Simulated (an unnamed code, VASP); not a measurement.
# LiH: VASP beside the unnamed code, part 2 of 2

One calculation is typed for both programs; each brings its own data sets. How far apart do they land? The cell is taken from a series of runs on this material, whose earlier steps may have relaxed, scaled, displaced or heated it; both programs get it as it stands.

VASP 6.6.1 and the unnamed code.

So far: The structure; VASP: G0W0 gap, PBE0.

### 3. The unnamed code: G0W0 gap, PBE0

Level of this step: the unnamed code beside VASP: G0W0 on Kohn-Sham DFT, plane waves, PBE0 (unnamed code).

The unnamed code runs on its default PAW (the set named soft_2) files.

The same cell, functional and mesh now go to the unnamed code, which takes its cutoff from its data sets.

File input.yaml:

```yaml
crystal:
  lattice:
    - [0.0, 2.03675, 2.03675]
    - [2.03675, 0.0, 2.03675]
    - [2.03675, 2.03675, 0.0]
  atoms:
    - { symbol: Li, position: [0.0, 0.0, 0.0] }
    - { symbol: H, position: [0.5, 0.5, 0.5] }
kpoints:
  mp_grid: { grid: [6, 6, 6] }
hamiltonian:
  xc: pbe0
scf:
  occupations: { method: fixed }
gw:
  n_empty_bands: 50
  ecut_chi: 120
  qp_bands: [v2, c2]
  qp_kpoints: band_edges
  screening: { model: contour_deformation }
```

The run is started by

```
dft run input.yaml --threads 3 --pin off --max-ram 92160MiB --backend cuda --devices 1 --max-vram 13GiB --events-out ev --progress --plain --runs-dir out
```

Numbers of over 12 decimals in the logs are rounded to 6 here.

The program printed:

```text
GPUs: using 1 of 1 available (devices: 1).
Engine: dft, x86_64-unknown-linux-gnu
Pseudopotentials: kind: paw
Pseudopotential: Li, paw, valence charge 3, recommended cutoff 420 eV (normal), Li.paw
Pseudopotential: H, paw, valence charge 1, recommended cutoff 420 eV (normal), H.paw
Functional definition: PBE0
  parameter a = 0.25
  parameter kappa = 0.804
  parameter beta = 0.066725
  exchange = (1 - a)*pbe_x(kappa = kappa, mu = beta*pi^2/3) + a*exact_x
  correlation = pbe_c(beta = beta)
davidson cushion auto → on  (no smearing: the cushion is to keep the highest requested band from converging to the state above it; pin scf.eigensolver.cushion to override)
device memory: the entry about to start is reckoned to put 0.3 GiB on a device that reports 31.6 GiB free (of which the cap on the GPU budget leaves the run 13.0 GiB)
GPU FFT provider: cuFFT
GPU libraries: cuBLAS 13.8.2, cuFFT 12.4.0, cuSOLVER 12.3.4
Crystal: 2 atoms, lattice volume = 16.898 Å³
Basis set: ecut = 420 eV, 331 PW (Γ)
Bands: 6, of which v1, the nominal top of the filled ones, is band 2 counted from 1 (1 counted from 0)
Symmetry: 48 space group operations
Space group: Fm-3m (ITA 225), of the structure as read, at distance tolerance 2.6e-5 Å
k-points: 16 of 216
Non-local potential: Li, projectors of the file, l = 0: 3, l = 1: 2, l = 2: 1
Non-local potential: H, projectors of the file, l = 0: 2, l = 1: 1
PAW form: soft (Blöchl's): semilocal exchange-correlation on the pseudo side does not see the compensation charge
PAW one-centre angular grid: Li, 110 points (default); XC on 64 Gauss nodes
PAW one-centre angular grid: H, 110 points (default); XC on 64 Gauss nodes
Initial density: superposition of atomic densities (neutral atoms: chi_scale 0, normalization atom), corrected by the library's trained network
Initial wavefunctions: pseudopotential atomic-orbital guess
GPU buffer pool allocated for 8000 grid points (all kernels)
GPU transforms: local potential and band sums: pruned to the plane-wave sphere, on 18×20×20
Functional: x = pbe(κ = 0.804, μ = 0.219515), c = pbe(β = 0.066725), warm-up for x = 0.75 pbe(κ = 0.804, μ = 0.219515) + 0.25 exact, c = pbe(β = 0.066725)
SCF iter   1: F=—  HF=-221.386506 eV  |F-HF|=—  |Δ(HF+E_count)|=         —  Δρ=8.52e-4  dr2=5.71e-5  ethr=1.77e-3  ⟨swp⟩=2.0  Hψ=741  notcnv=0
preconditioner: auto → none  [insulator: Δε(μ)=3.006 eV  Ē_g=13.708 eV  n_scr=0 (ndim 8)  ℏωp=12.8 eV  f_vac=0.000]
SCF iter   2: F=-221.386556 eV  HF=-221.386539 eV  |F-HF|=1.66e-5  |Δ(HF+E_count)|=   3.37e-5  Δρ=3.67e-4  dr2=9.32e-6  ethr=1.43e-6  ⟨swp⟩=2.9  Hψ=282  notcnv=0  defer=2
SCF 1 stopped early in 2 iterations: F = -221.386556 eV  dr2 = 9.32e-6
  greatest PAW one-centre occupation: 1.000 electrons in one spin orbital (limit 2), on the Li atom at site 0 (counted from 0), in its partial waves of l = 0
device memory: the entry about to start is reckoned to put 0.5 GiB on a device that reports 31.6 GiB free (of which the cap on the GPU budget leaves the run 13.0 GiB)
GPU FFT provider: cuFFT
GPU libraries: cuBLAS 13.8.2, cuFFT 12.4.0, cuSOLVER 12.3.4
Initial density: handed on by an earlier stage of this run
Initial wavefunctions: those handed on with the density
GPU buffer pool allocated for 8000 grid points (all kernels)
GPU transforms: local potential and band sums: pruned to the plane-wave sphere, on 18×20×20
Functional: x = 0.75 pbe(κ = 0.804, μ = 0.219515) + 0.25 exact, c = pbe(β = 0.066725)
Exchange kernel: α = 0.2500, full range, Wigner–Seitz truncation, v(0) = 8218.2008 eV·Å³, q-mesh 6×6×6, nearest image of the exchange supercell L = 17.28 Å, pair-density grid 12×12×12, without the augmentation charges, whose exchange is taken in its separable form by FFT convolution over the k-point mesh (sized by the pseudopotential files, 16×16×16 at the most), smooth part of the exact exchange by density-matrix convolution in up to 627.2 MiB of GPU memory as planned if the GPU has room (build and FFT work areas not counted)
Frozen-core exchange: fock
SCF iter   1: F=—  HF=-221.573327 eV  |F-HF|=—  |Δ(HF+E_count)|=         —  Δρ=1.96e-3  dr2=2.77e-4  ethr=2.33e-6  ⟨swp⟩=4.9  Hψ=459  notcnv=0
preconditioner: auto → none  [insulator: Δε(μ)=4.649 eV  Ē_g=16.071 eV  n_scr=0 (ndim 8)  ℏωp=12.8 eV  f_vac=0.000]
SCF iter   2: F=—  HF=-221.573240 eV  |F-HF|=—  |Δ(HF+E_count)|=   8.79e-5  Δρ=9.71e-4  dr2=8.29e-5  ethr=2.33e-6  ⟨swp⟩=2.9  Hψ=270  notcnv=0
iter 3 solved again at ethr=1.12e-8 eV; its pass at ethr=1.44e-6 eV (dr2=4.48e-7 eV) is discarded
SCF iter   3: F=—  HF=-221.573235 eV  |F-HF|=—  |Δ(HF+E_count)|=   4.68e-6  Δρ=8.94e-5  dr2=1.17e-4  ethr=1.12e-8  ⟨swp⟩=4.0  Hψ=570  notcnv=0
SCF iter   4: F=—  HF=-221.574147 eV  |F-HF|=—  |Δ(HF+E_count)|=   9.12e-4  Δρ=2.54e-4  dr2=1.28e-5  ethr=1.09e-8  ⟨swp⟩=4.0  Hψ=436  notcnv=0
SCF iter   5: F=—  HF=-221.574143 eV  |F-HF|=—  |Δ(HF+E_count)|=   3.56e-6  Δρ=2.42e-5  dr2=2.69e-6  ethr=1.09e-8  ⟨swp⟩=3.0  Hψ=352  notcnv=0
SCF iter   6: F=-221.574157 eV  HF=-221.574157 eV  |F-HF|=2.96e-7  |Δ(HF+E_count)|=   1.36e-5  Δρ=6.01e-5  dr2=7.26e-7  ethr=1.53e-9  ⟨swp⟩=4.0  Hψ=370  notcnv=0
SCF 2 stopped early in 6 iterations: F = -221.574157 eV  dr2 = 7.26e-7
[...]
Frozen-core exchange: fock
SCF iter   1: F=—  HF=-221.574172 eV  |F-HF|=—  |Δ(HF+E_count)|=         —  Δρ=3.11e-5  dr2=1.50e-7  ethr=3.79e-7  ⟨swp⟩=2.1  Hψ=257  notcnv=0
preconditioner: auto → none  [insulator: Δε(μ)=4.697 eV  Ē_g=16.081 eV  n_scr=0 (ndim 8)  ℏωp=12.8 eV  f_vac=0.000]
iter 2 solved again at ethr=2.51e-11 eV; its pass at ethr=3.61e-9 eV (dr2=1.00e-9 eV) is discarded
SCF iter   2: F=-221.574172 eV  HF=-221.574172 eV  |F-HF|=2.99e-9  |Δ(HF+E_count)|=   2.31e-9  Δρ=6.11e-6  dr2=3.64e-9  ethr=2.51e-11  ⟨swp⟩=2.3  Hψ=549  notcnv=0
SCF 3 converged in 2 iterations: F = -221.574172 eV  dr2 = 3.64e-9
hybrid outer 2: dexx = +1.431e-8 eV, tail = 8.19e-9 eV, Δε = 1.86e-3 eV (about 1.64e-4 eV left of the loop's levels)
device memory: the entry about to start is reckoned to put 0.3 GiB on a device that reports 42.6 GiB free (of which the cap on the GPU budget leaves the run 13.0 GiB)
NSCF: frozen V_eff on 16 k-points
Exchange-term sweep: 0 of 16 (spin, k) points
Exchange-term sweep: 1 of 16 (spin, k) points
Exchange-term sweep: 2 of 16 (spin, k) points
Exchange-term sweep: 3 of 16 (spin, k) points
Exchange-term sweep: 4 of 16 (spin, k) points
Exchange-term sweep: 5 of 16 (spin, k) points
Exchange-term sweep: 6 of 16 (spin, k) points
Exchange-term sweep: 7 of 16 (spin, k) points
Exchange-term sweep: 8 of 16 (spin, k) points
Exchange-term sweep: 9 of 16 (spin, k) points
Exchange-term sweep: 10 of 16 (spin, k) points
Exchange-term sweep: 11 of 16 (spin, k) points
Exchange-term sweep: 12 of 16 (spin, k) points
Exchange-term sweep: 13 of 16 (spin, k) points
Exchange-term sweep: 14 of 16 (spin, k) points
Exchange-term sweep: 15 of 16 (spin, k) points
Exchange-term sweep: 16 of 16 (spin, k) points
G₀W₀ screening: q 1/16
[... further progress lines ...]
device memory: the entry about to start is reckoned to put 0.2 GiB on a device that reports 31.1 GiB free (of which the cap on the GPU budget leaves the run 13.0 GiB)
NSCF: frozen V_eff on 1 k-points
device memory: the entry about to start is reckoned to put 0.2 GiB on a device that reports 33.1 GiB free (of which the cap on the GPU budget leaves the run 13.0 GiB)
NSCF: frozen V_eff on 1 k-points
hybrid SCF converged: 2 outer / 8 inner (+2 warm-up), last move |dexx| = 1.43e-8 eV, tail = 8.19e-9 eV
Stability not checked: this state was not tested for a lower state beside it, because the functional holds exact exchange (a hybrid, or Hartree-Fock), whose exchange loop this test does not read (fock_operator; see scf.lower_state_search)
Free energy (F): -221.574172 eV
Frozen-core exchange: fock
Harris-Foulkes:  -221.574172 eV  (|F-HF|=2.99e-9)
Internal energy: -221.574172 eV  (E = F + TS)
E sigma→0 (E₀):  -221.574172 eV
Fermi energy:    -0.565155 eV
--- Per-component energies (eV) ---
  E_band       = -101.920947
  E_kinetic    = 35.650900
  E_local      = -126.426343  (includes V_loc(G=0)·N_el)
  E_nonlocal   = -31.831520
  E_hartree    = 35.427156
  E_xc         = -15.532839
  E_vxc        = -20.072745  (∫ρ·V_xc dr)
  E_exx        = -14.818564  (= α·E_x^exact, valence–valence)
  E_paw        = -11.449028  (= ΣΔE_a)
  E_vpaw       = -0.457524  (= ΣTr[D̂ρ^β])
  E_aug_tail   = -0.001018  (compensation charges beyond the density's cutoff)
  E_ewald      = -92.592916
  E_smearing   = -0.000000  (= −TS)
  E_closure    = -0.000000  (closes the sum)
  Σ components = -221.574172   (vs F -221.574172, Δ=2.84e-14)
--- Band table (eV; the first three rows and the last of 16) ---
  k-point 0: bands = ["-47.9524", "-6.5075", "17.4681", "19.2183"]
  k-point 1: bands = ["-47.9418", "-5.9567", "13.7581", "17.3693"]
  k-point 2: bands = ["-47.9204", "-4.4779", "8.4701", "15.6563"]
  k-point 15: bands = ["-47.8979", "-0.7326", "5.1890", "8.2729"]
  guard bands above this table: 2 of the run's 6 bands. The solve was not asked for them (output.publish_guard_bands: true or output.eigenvalues: true publishes all)
--- G₀W₀: contour deformation, 6 samples at zero and on the imaginary axis and 6 off it, 216 q-points, 50 empty bands' worth ---
  eigenvalues of the whole cell's RPA ε∞ on this k-mesh (on a slab, of 1 + 4πα/V) = 3.1479, 3.1479, 3.1479; static W/v taken at q = 0 is 0.317677
  gw.qp_kpoints: band_edges: 3 of 16 stored k-points solved, in 1 pass; an edge of the gap read off the rows below is read off those points alone
    valence top: of the k-points left out ik 10 came nearest to being solved in a further pass, in band 2 (counted from 1, as in the quasiparticle table): it holds the edge there only if its correction is more favourable than any solved in that band by at least 1.056 eV; those differ by 0.043 eV
    conduction bottom: of the k-points left out ik 10 came nearest to being solved in a further pass, in band 3 (counted from 1, as in the quasiparticle table): it holds the edge there only if its correction is more favourable than any solved in that band by at least 1.700 eV; those differ by 0.048 eV
  `?` marks the rows in doubt; gw_qp.tsv's column doubts and the gw_qp event give each row's grounds
    ik  band        ε_KS         Σx   Σc(E_QP)       V_xc       Z   E_QP_lin       E_QP  E_QP is
     3     1    -47.9095   -44.7787     6.9957   -33.1674  0.7948   -53.3533   -52.5250  root ?
     3     2     -3.3366   -14.3948     2.2899   -11.4006  0.7833    -4.0481    -4.0409  root
     3     3      5.9785    -4.0711    -3.4481    -7.6989  0.8315     6.1585     6.1581  root
     3     4     15.0125    -3.5359    -5.0196    -8.5497  0.7403    15.0067    15.0067  root
    12     1    -47.8985   -44.8004     6.9967   -33.1867  0.7950   -53.3447   -52.5154  root ?
    12     2     -0.5652   -14.7446     1.6365   -12.3611  0.8059    -1.3178    -1.3121  root
    12     3      4.1315    -3.5286    -3.1982    -6.9544  0.8386     4.3596     4.3592  root
    12     4     12.1280    -2.5882    -4.2397    -7.0739  0.7958    12.3751    12.3740  root
    15     1    -47.8979   -44.8008     6.9960   -33.1880  0.7950   -53.3438   -52.5147  root ?
    15     2     -0.7326   -14.6194     1.6669   -12.2134  0.8049    -1.4774    -1.4717  root
    15     3      5.1890    -3.2824    -3.3873    -6.8975  0.8351     5.4173     5.4168  root
    15     4      8.2729    -2.7459    -3.8456    -6.8022  0.8198     8.4842     8.4836  root
```

Elapsed: 18 s, on 1 × NVIDIA H100 80GB HBM3 (shared by up to 6 runs) with 3 threads of AMD EPYC 7R13 (Zen 3), shared host; peak memory 1.1 GiB.

### 4. Differences

Known differences besides the potentials themselves: exact exchange at q = 0 is treated differently, which shows on coarse meshes; fixed occupations in the unnamed code, narrow Gaussian smearing in VASP; the cutoff is 420 eV in the unnamed code and 460 eV in VASP; the unnamed code integrates over frequency by contour deformation, VASP on a grid of NOMEGA points; the unnamed code's G0W0 levels solve the quasiparticle equation, VASP's are linearised. Total energies have different zeros and are not compared.

Both answers:

```
                   quantity  unnamed  VASP  difference
  G0W0 gap on the mesh (eV)    5.67  5.72       -0.05
Kohn-Sham gap under it (eV)    4.70  4.72       -0.02
```

### 5. Outcome

```yaml
difference_in_g0w0_gap_on_the_mesh_g0w0_gap_pbe0: -0.054 eV
```

The difference in G0W0 gap on the mesh is -0.054 eV (G0W0 gap, PBE0). How closely two codes agree says nothing of how well the functional describes the real material.

[Lines on the potential files, build, host, timing and source positions are cut from VASP's logs without a mark.]

[Logs are printed without paths, hosts, clocks, repeated set-up lines and the standing remarks that a program may print on its own settings, such as how far it seeks lower states.]

[Hosts, paths, dates, database ids (printed as entryN), source tags and the programs' standing remarks are cut or masked in the printed files.]

[VASP runs that did not converge can be left out without a line of their own.]
